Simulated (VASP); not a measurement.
# LiFeSiO4 (R-3) in VASP: electric field gradients with PBEsol+U

Aim: the electric field gradients of LiFeSiO4 with PBEsol+U.

Program: VASP 6.6.1. These are calculated values, not measurements. Logs are shortened: lines on timing, memory, paths and dates and some standing lists are left out, and cuts for length are marked.

## 1. The cell of the first run

Symmetry: R-3, No. 148, trigonal system. Conventional cell: a = 5.197 Å, b = 5.197 Å, c = 22.990 Å, α = 90.00°, β = 90.00°, γ = 120.00°. Within 2.4 Å of Fe (site symmetry 3) lie 4 O at 1.80 to 1.91 Å. Si (site symmetry 3) has 4 O at 1.62 to 1.65 Å within 2.1 Å. O (site symmetry 1) has 1 Si at 1.65 Å and 1 Fe at 1.91 Å and 1 Li at 1.96 Å within 2.2 Å. Within 2.1 Å of O (site symmetry 3) lie 1 Si at 1.62 Å and 1 Fe at 1.80 Å. Within 2.6 Å of Li (site symmetry 3) lie 3 O at 1.96 Å.

## 2. Electric field gradients, PBEsol+U, collinear spin, antiferromagnetic start

Input file INCAR:

```
PREC     = Accurate       # precision mode
ENCUT    = 520            # plane-wave cutoff, eV
EDIFF    = 1E-8           # SCF threshold, eV
ISMEAR   = -1             # smearing method
SIGMA    = 0.02           # smearing width, eV
LREAL    = F              # projectors in reciprocal space
LASPH    = T              # aspherical terms in the spheres
NELM     = 150            # most SCF steps
ALGO     = Normal         # electronic algorithm
ISIF     = 2              # what is computed and relaxed
LWAVE    = F              # write WAVECAR
LCHARG   = F              # write CHGCAR
ISPIN    = 2              # spin polarisation
MAGMOM   = -3.7 3.7 0 0 0 0 0 0 0 0 0 0 0 0 # initial moments
LORBIT   = 11             # projections on sites
LMAXMIX  = 4              # l up to which the mixer works
LDAU     = T              # DFT+U
LDAUTYPE = 2            
LDAUL    = 2 -1 -1 -1     # shell
LDAUU    = 4 0 0 0        # U, eV
LDAUJ    = 0 0 0 0      
LDAUPRINT= 1            
GGA      = PS             # functional
LEFG     = T            
NBANDS   = 56             # bands
KPAR     = 4
```

Input file KPOINTS:

```
Automatic mesh
0
Gamma
  6 6 6
```

Input file POSCAR:

```
LiFeSiO4
1.0
    2.5984710225      1.5002279443      7.6631729138
   -2.5984710225      1.5002279443      7.6631729138
    0.0000000000     -3.0004558886      7.6631729138
Fe Si O Li
2 2 8 2
Direct
    0.2641253938      0.2641253938      0.2641253938
    0.7358746062      0.7358746062      0.7358746062
    0.5872052900      0.5872052900      0.5872052900
    0.4127947100      0.4127947100      0.4127947100
    0.4569575909      0.7250267302      0.1252139266
    0.6574572274      0.6574572274      0.6574572274
    0.3425427726      0.3425427726      0.3425427726
    0.5430424091      0.2749732698      0.8747860734
    0.8747860734      0.5430424091      0.2749732698
    0.7250267302      0.1252139266      0.4569575909
    0.2749732698      0.8747860734      0.5430424091
    0.1252139266      0.4569575909      0.7250267302
    0.8770827306      0.8770827306      0.8770827306
    0.1229172694      0.1229172694      0.1229172694
```

Potentials or basis: VASP PAW PBE potentials, release 64 (Fe, Si, O, Li_sv).

Command:

```
> cat potpaw_PBE.64/Fe/POTCAR potpaw_PBE.64/Si/POTCAR potpaw_PBE.64/O/POTCAR potpaw_PBE.64/Li_sv/POTCAR > POTCAR
> mpirun -np 4 vasp_std > vasp.out
```

OUTCAR:

```text
PREC = Accurate
   ENCUT = 520
   EDIFF = 1E-8
   ISMEAR = -1
   LREAL = F
   LASPH = T
   NELM = 150
   ISIF = 2
   ISPIN = 2
   LORBIT = 11
   GGA = PS

 ion  position               nearest neighbor table
   1  0.264  0.264  0.264-   7 1.80   8 1.91  11 1.91   9 1.91   3 3.01   3 3.01   3 3.01
   2  0.736  0.736  0.736-   6 1.80   5 1.91  10 1.91  12 1.91   4 3.01   4 3.01   4 3.01
   3  0.587  0.587  0.587-   6 1.62   8 1.65   9 1.65  11 1.65   1 3.01   1 3.01   1 3.01
   4  0.413  0.413  0.413-   7 1.62   5 1.65  12 1.65  10 1.65   2 3.01   2 3.01   2 3.01
   5  0.457  0.725  0.125-   4 1.65   2 1.91  14 1.96
   6  0.657  0.657  0.657-   3 1.62   2 1.80
   7  0.343  0.343  0.343-   4 1.62   1 1.80
   8  0.543  0.275  0.875-   3 1.65   1 1.91  13 1.96
   9  0.875  0.543  0.275-   3 1.65   1 1.91  13 1.96
  10  0.725  0.125  0.457-   4 1.65   2 1.91  14 1.96
  11  0.275  0.875  0.543-   3 1.65   1 1.91  13 1.96
  12  0.125  0.457  0.725-   4 1.65   2 1.91  14 1.96
  13  0.877  0.877  0.877-   9 1.96  11 1.96   8 1.96
  14  0.123  0.123  0.123-  12 1.96  10 1.96   5 1.96

  LATTYP: Found a trigonal (rhomboedric) cell.
 ALAT       =     8.2296387920
 COS(alpha) =     0.8006096187

  Lattice vectors:

 A1 = (   2.5984710225,   1.5002279443,   7.6631729138)
 A2 = (  -2.5984710225,   1.5002279443,   7.6631729138)
 A3 = (   0.0000000000,  -3.0004558886,   7.6631729138)

Analysis of symmetry for initial positions (statically):
=====================================================================
 Subroutine PRICEL returns:
 Original cell was already a primitive cell.

 Routine SETGRP: Setting up the symmetry group for a
 trigonal (rhombohedral) supercell.

 Subroutine GETGRP returns: Found  6 space group operations
 (whereof  6 operations were pure point group operations)
 out of a pool of 12 trial point group operations.

The static configuration has the point symmetry S_6 .

Analysis of symmetry for dynamics (positions and initial velocities):
=====================================================================
 Subroutine PRICEL returns:
 Original cell was already a primitive cell.

 Routine SETGRP: Setting up the symmetry group for a
 trigonal (rhombohedral) supercell.

 Subroutine GETGRP returns: Found  6 space group operations
 (whereof  6 operations were pure point group operations)
 out of a pool of 12 trial point group operations.

The dynamic configuration has the point symmetry S_6 .

Analysis of structural, dynamic, and magnetic symmetry:
=====================================================================
 Subroutine PRICEL returns:
 Original cell was already a primitive cell.

 Routine SETGRP: Setting up the symmetry group for a
 trigonal (rhombohedral) supercell.

 Subroutine GETGRP returns: Found  6 space group operations
 (whereof  6 operations were pure point group operations)
 out of a pool of 12 trial point group operations.

The overall configuration has the point symmetry S_6 .

 Subroutine INISYM returns: Found  6 space group operations
 (whereof  6 operations are pure point group operations),
 and found     1 'primitive' translations

----------------------------------------------------------------------------------------

                                     Primitive cell

  volume of cell :     179.2400

  direct lattice vectors                    reciprocal lattice vectors
     2.598471023  1.500227944  7.663172914     0.192420849  0.111094229  0.043498083
    -2.598471023  1.500227944  7.663172914    -0.192420849  0.111094229  0.043498083
     0.000000000 -3.000455889  7.663172914     0.000000000 -0.222188458  0.043498083

  length of vectors
     8.229638792  8.229638792  8.229638792     0.226406259  0.226406259  0.226406259

  position of ions in fractional coordinates (direct lattice)
     0.264125394  0.264125394  0.264125394
     0.735874606  0.735874606  0.735874606
     0.587205290  0.587205290  0.587205290
     0.412794710  0.412794710  0.412794710
     0.456957591  0.725026730  0.125213927
     0.657457227  0.657457227  0.657457227
     0.342542773  0.342542773  0.342542773
     0.543042409  0.274973270  0.874786073
[... 229 lines left out ...]
      4     -17.4799      1.00000
      5     -16.3761      1.00000
      6     -16.3761      1.00000
[... 2585 lines left out ...]
     50       9.7674      0.00000
     51      10.1008      0.00000

 [... further k-points ...]

 [bands above 51 left out]

------------------------ aborting loop because EDIFF is reached ----------------------------------------

  FORCE on cell =-STRESS in cart. coord.  units (eV):
  Direction    XX          YY          ZZ          XY          YZ          ZX
  --------------------------------------------------------------------------------------
  -------------------------------------------------------------------------------------
  Total       -1.3668170     -1.3668170     -0.3706613     -0.0000010     -0.0000000     -0.0000000
  in kB      -12.2176014    -12.2176014     -3.3132397     -0.0000087     -0.0000000     -0.0000000
  external PRESSURE =      -9.2494808 kB  Pullay stress =       0.0000000 kB

 VOLUME and BASIS-vectors are now :
 -----------------------------------------------------------------------------
  energy-cutoff  :      520.00
  volume of cell :      179.24
      direct lattice vectors                 reciprocal lattice vectors
     2.598471023  1.500227944  7.663172914     0.192420849  0.111094229  0.043498083
    -2.598471023  1.500227944  7.663172914    -0.192420849  0.111094229  0.043498083
     0.000000000 -3.000455889  7.663172914     0.000000000 -0.222188458  0.043498083

 POSITION                                       TOTAL-FORCE (eV/Angst)
 -----------------------------------------------------------------------------------
      0.00000      0.00000      6.07212         0.000000     -0.000000      0.014264
      0.00000      0.00000     16.91740         0.000000     -0.000000     -0.014264
      0.00000      0.00000     13.49957         0.000000     -0.000000     -0.019462
      0.00000      0.00000      9.48995         0.000000     -0.000000      0.019462
     -0.69657      1.39755     10.01729         0.036220      0.210728     -0.034550
      0.00000      0.00000     15.11463         0.000000     -0.000000      0.292743
      0.00000      0.00000      7.87489         0.000000     -0.000000     -0.292743
      0.69657     -1.39755     12.97223        -0.036220     -0.210728      0.034550
      0.86203      1.30202     12.97223         0.200606      0.073997      0.034550
      1.55860     -0.09553     10.01729         0.164386     -0.136731     -0.034550
     -1.55860      0.09553     12.97223        -0.164386      0.136731      0.034550
     -0.86203     -1.30202     10.01729        -0.200606     -0.073997     -0.034550
      0.00000      0.00000     20.16371         0.000000     -0.000000     -0.022525
      0.00000      0.00000      2.82581         0.000000     -0.000000      0.022525
 -----------------------------------------------------------------------------------
    total drift:                                0.000000     -0.000000      0.000000

  FREE ENERGIE OF THE ION-ELECTRON SYSTEM (eV)
  ---------------------------------------------------
  free  energy   TOTEN  =      -100.4840988069 eV

  energy  without entropy=     -100.4840988069  energy(sigma->0) =     -100.48409881

 Electric field gradients (V/A^2)
---------------------------------------------------------------------
 ion       V_xx      V_yy      V_zz      V_xy      V_xz      V_yz
---------------------------------------------------------------------
   1      30.415    30.415   -60.830    -0.000    -0.000    -0.000
   2      30.415    30.415   -60.830    -0.000    -0.000    -0.000
   3      -0.263    -0.263     0.526    -0.000    -0.000     0.000
   4      -0.263    -0.263     0.526     0.000    -0.000     0.000
   5     -12.140    44.530   -32.390   -10.047   -19.226     0.424
   6     -32.179   -32.179    64.357     0.000    -0.000     0.000
   7     -32.179   -32.179    64.357    -0.000    -0.000     0.000
   8     -12.140    44.530   -32.390   -10.047   -19.226     0.424
   9      21.661    10.729   -32.390    29.562     9.246   -16.863
  10      39.064    -6.674   -32.390   -19.515     9.981    16.438
  11      39.064    -6.674   -32.390   -19.515     9.981    16.438
  12      21.661    10.729   -32.390    29.562     9.246   -16.863
  13      -0.809    -0.809     1.619     0.000     0.000    -0.000
  14      -0.809    -0.809     1.619     0.000     0.000    -0.000
---------------------------------------------------------------------

 Electric field gradients after diagonalization (V/A^2)
 (convention: |V_zz| > |V_xx| > |V_yy|)
----------------------------------------------------------------------
 ion       V_xx      V_yy      V_zz     asymmetry (V_yy - V_xx)/ V_zz
----------------------------------------------------------------------
   1      30.415    30.415   -60.830       0.000
   2      30.415    30.415   -60.830       0.000
   3      -0.263    -0.263     0.526       0.000
   4      -0.263    -0.263     0.526       0.000
   5     -44.263    -2.182    46.444       0.906
   6     -32.179   -32.179    64.357       0.000
   7     -32.179   -32.179    64.357       0.000
   8     -44.263    -2.182    46.444       0.906
   9     -44.263    -2.182    46.444       0.906
  10     -44.263    -2.182    46.444       0.906
  11     -44.263    -2.182    46.444       0.906
  12     -44.263    -2.182    46.444       0.906
  13      -0.809    -0.809     1.619       0.000
  14      -0.809    -0.809     1.619       0.000
----------------------------------------------------------------------

           NMR quadrupolar parameters

 Cq : quadrupolar parameter    Cq=e*Q*V_zz/h
 eta: asymmetry parameters     (V_yy - V_xx)/ V_zz
 Q  : nuclear electric quadrupole moment in mb (millibarn)
----------------------------------------------------------------------
 ion       Cq(MHz)       eta       Q (mb)
----------------------------------------------------------------------
   1      -0.147       0.000       1.000
   2      -0.147       0.000       1.000
   3       0.001       0.000       1.000
   4       0.001       0.000       1.000
   5       0.112       0.906       1.000
   6       0.156       0.000       1.000
   7       0.156       0.000       1.000
   8       0.112       0.906       1.000
   9       0.112       0.906       1.000
  10       0.112       0.906       1.000
  11       0.112       0.906       1.000
  12       0.112       0.906       1.000
  13       0.004       0.000       1.000
  14       0.004       0.000       1.000
----------------------------------------------------------------------

 total charge

# of ion       s       p       d       tot
------------------------------------------
    1        0.428   0.621   5.901   6.950
    2        0.428   0.621   5.901   6.950
    3        0.665   1.001   0.000   1.667
    4        0.665   1.001   0.000   1.667
    5        1.551   3.549   0.000   5.100
    6        1.551   3.570   0.000   5.120
    7        1.551   3.570   0.000   5.120
    8        1.551   3.549   0.000   5.100
    9        1.551   3.549   0.000   5.100
   10        1.551   3.549   0.000   5.100
   11        1.551   3.549   0.000   5.100
   12        1.551   3.549   0.000   5.100
   13        2.016   0.051   0.000   2.067
   14        2.016   0.051   0.000   2.067
--------------------------------------------------
tot         18.628  31.779  11.803  62.210

 magnetization (x)

# of ion       s       p       d       tot
------------------------------------------
    1       -0.017  -0.070  -4.128  -4.214
    2        0.017   0.070   4.128   4.214
    3       -0.001  -0.002   0.000  -0.003
    4        0.001   0.002   0.000   0.003
    5        0.005   0.112   0.000   0.117
    6        0.008   0.161   0.000   0.169
    7       -0.008  -0.161   0.000  -0.169
    8       -0.005  -0.112   0.000  -0.117
    9       -0.005  -0.112   0.000  -0.117
   10        0.005   0.112   0.000   0.117
   11       -0.005  -0.112   0.000  -0.117
   12        0.005   0.112   0.000   0.117
   13       -0.001  -0.001   0.000  -0.002
   14        0.001   0.001   0.000   0.002
--------------------------------------------------
tot          0.000  -0.000   0.000  -0.000
```

Run time: 8.9 min. Hardware: 4 MPI ranks of Intel Xeon 6975P-C (Granite Rapids), shared host; peak memory 1.2 GiB.

Results:

| Property | Result |
| --- | --- |
| Free energy | -100.4841 eV |
| Largest force | 0.293 eV/Å |
| Band gap on the k mesh | 2.88 eV |
| Net moment | 0.00 μB per cell |
| Site moments | Fe -4.21, +4.21; Si -0.00, +0.00; O +0.12, +0.17, -0.17, -0.12 (each value once); Li -0.00, +0.00 μB |
| Largest electric field gradient by atom | Fe -60.8; Si +0.5; O +46.4, +64.4 (each value once); Li +1.6 V/Å² |
| Valence electrons inside the program's atomic spheres | Fe 6.95; Si 1.67; O 5.10, 5.12 (each value once); Li 2.07 |

Forces on the atoms (eV/Å):
```
Fe   0.000  0.000  0.014
Fe   0.000  0.000 -0.014
Si   0.000  0.000 -0.019
Si   0.000  0.000  0.019
O    0.036  0.211 -0.035
O    0.000  0.000  0.293
O    0.000  0.000 -0.293
O   -0.036 -0.211  0.035
O    0.201  0.074  0.035
O    0.164 -0.137 -0.035
O   -0.164  0.137  0.035
O   -0.201 -0.074 -0.035
Li   0.000  0.000 -0.023
Li   0.000  0.000  0.023
```

Electric field gradients, principal values (V/Å²):
```
 atom    least   middle  greatest (by size)
 1 Fe   30.415   30.415             -60.830
 2 Fe   30.415   30.415             -60.830
 3 Si   -0.263   -0.263               0.526
 4 Si   -0.263   -0.263               0.526
  5 O   -2.182  -44.263              46.444
  6 O  -32.179  -32.179              64.357
  7 O  -32.179  -32.179              64.357
  8 O   -2.182  -44.263              46.444
  9 O   -2.182  -44.263              46.444
 10 O   -2.182  -44.263              46.444
 11 O   -2.182  -44.263              46.444
 12 O   -2.182  -44.263              46.444
13 Li   -0.809   -0.809               1.619
14 Li   -0.809   -0.809               1.619
```

Eigenvalues of the final occupation matrices:
| site | spin | trace | eigenvalues |
| --- | --- | --- | --- |
| site 1 d | 1 | 0.90 | 0.11 0.11 0.22 0.23 0.23 |
| site 1 d | 2 | 5.03 | 0.98 0.98 1.02 1.02 1.03 |
| site 2 d | 1 | 5.03 | 0.98 0.98 1.02 1.02 1.03 |
| site 2 d | 2 | 0.90 | 0.11 0.11 0.22 0.23 0.23 |

Caveat: the cutoff is under 1.25 times the usual one of these potentials, so pressure, stress and relaxed cells hold a basis-set (Pulay) error; without QUAD_EFG the Cq values of the log hold for a quadrupole moment of 1 mb, not for the nuclei; the PAW data sets were made with another functional, which shifts forces and pressure a little.
